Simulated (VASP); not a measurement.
The system is SrSi3Au.

```
Au Sr Si
1.0
    -2.21381    2.21381    4.95485
     2.21381   -2.21381    4.95485
     2.21381    2.21381   -4.95485
Au Sr Si
1 1 3
Direct
  0.63324 0.63324 0.00000
  0.99907 0.99907 0.00000
  0.75583 0.25583 0.50000
  0.25583 0.75583 0.50000
  0.37854 0.37854 0.00000
```

The cell is a database's computed one.

- Program: VASP 6.6.1
- Task: relaxation of cell and atoms
- Functional: RPBE
- Potentials or basis: VASP PAW PBE potentials, release 64 (Au, Sr_sv, Si)
- Cutoff: 600 eV
- k mesh: 9 × 9 × 9
- Occupations: fermi-dirac, width 0.05 eV
- Spin: no spin polarisation

At the start: pressure 3.2 GPa; volume 19.43 Å³/atom.

Question: Where does the relaxation end?

Answer: Over 14 steps the energy falls by 7.8 meV/atom and the volume is 20.17 Å³/atom (+3.8 %); space group I4mm (No. 107, to 0.05 Å).

The path:
```csv
step,energy change (eV),largest force (eV/Å),pressure (GPa),volume (Å³)
1,0.0000,0.1190,3.24,97.13
2,-0.0293,0.0553,-1.40,102.77
3,-0.0374,0.0265,-0.01,100.90
4,-0.0374,0.0273,-0.07,100.98
5,-0.0382,0.0201,-0.07,100.98
6,-0.0385,0.0447,-0.05,100.98
7,-0.0387,0.0326,0.01,100.87
8,-0.0388,0.0183,0.09,100.75
9,-0.0388,0.0129,-0.03,100.89
10,-0.0388,0.0092,-0.01,100.86
11,-0.0388,0.0075,0.01,100.85
12,-0.0388,0.0084,0.01,100.85
13,-0.0388,0.0088,0.01,100.85
14,-0.0388,0.0025,0.00,100.87
```

Final structure:
```
Au Sr Si
1.0
    -2.23222    2.23222    5.06082
     2.23222   -2.23222    5.06082
     2.23222    2.23222   -5.06082
Au Sr Si
1 1 3
Direct
  0.63214 0.63214 0.00000
  0.99952 0.99952 0.00000
  0.75606 0.25606 0.50000
  0.25606 0.75606 0.50000
  0.37872 0.37872 0.00000
```

Caveat: the PAW data sets were made with another functional, which shifts forces and pressure a little.

Run time: the RPBE cell relaxation behind this (5 atoms in its input) took 22 min of wall time on one MPI rank of Intel Xeon Platinum 8259CL (Skylake/Cascade Lake). Launch command: `mpirun -np 1 vasp_std > vasp.out`. The host was shared, so the time is rough.
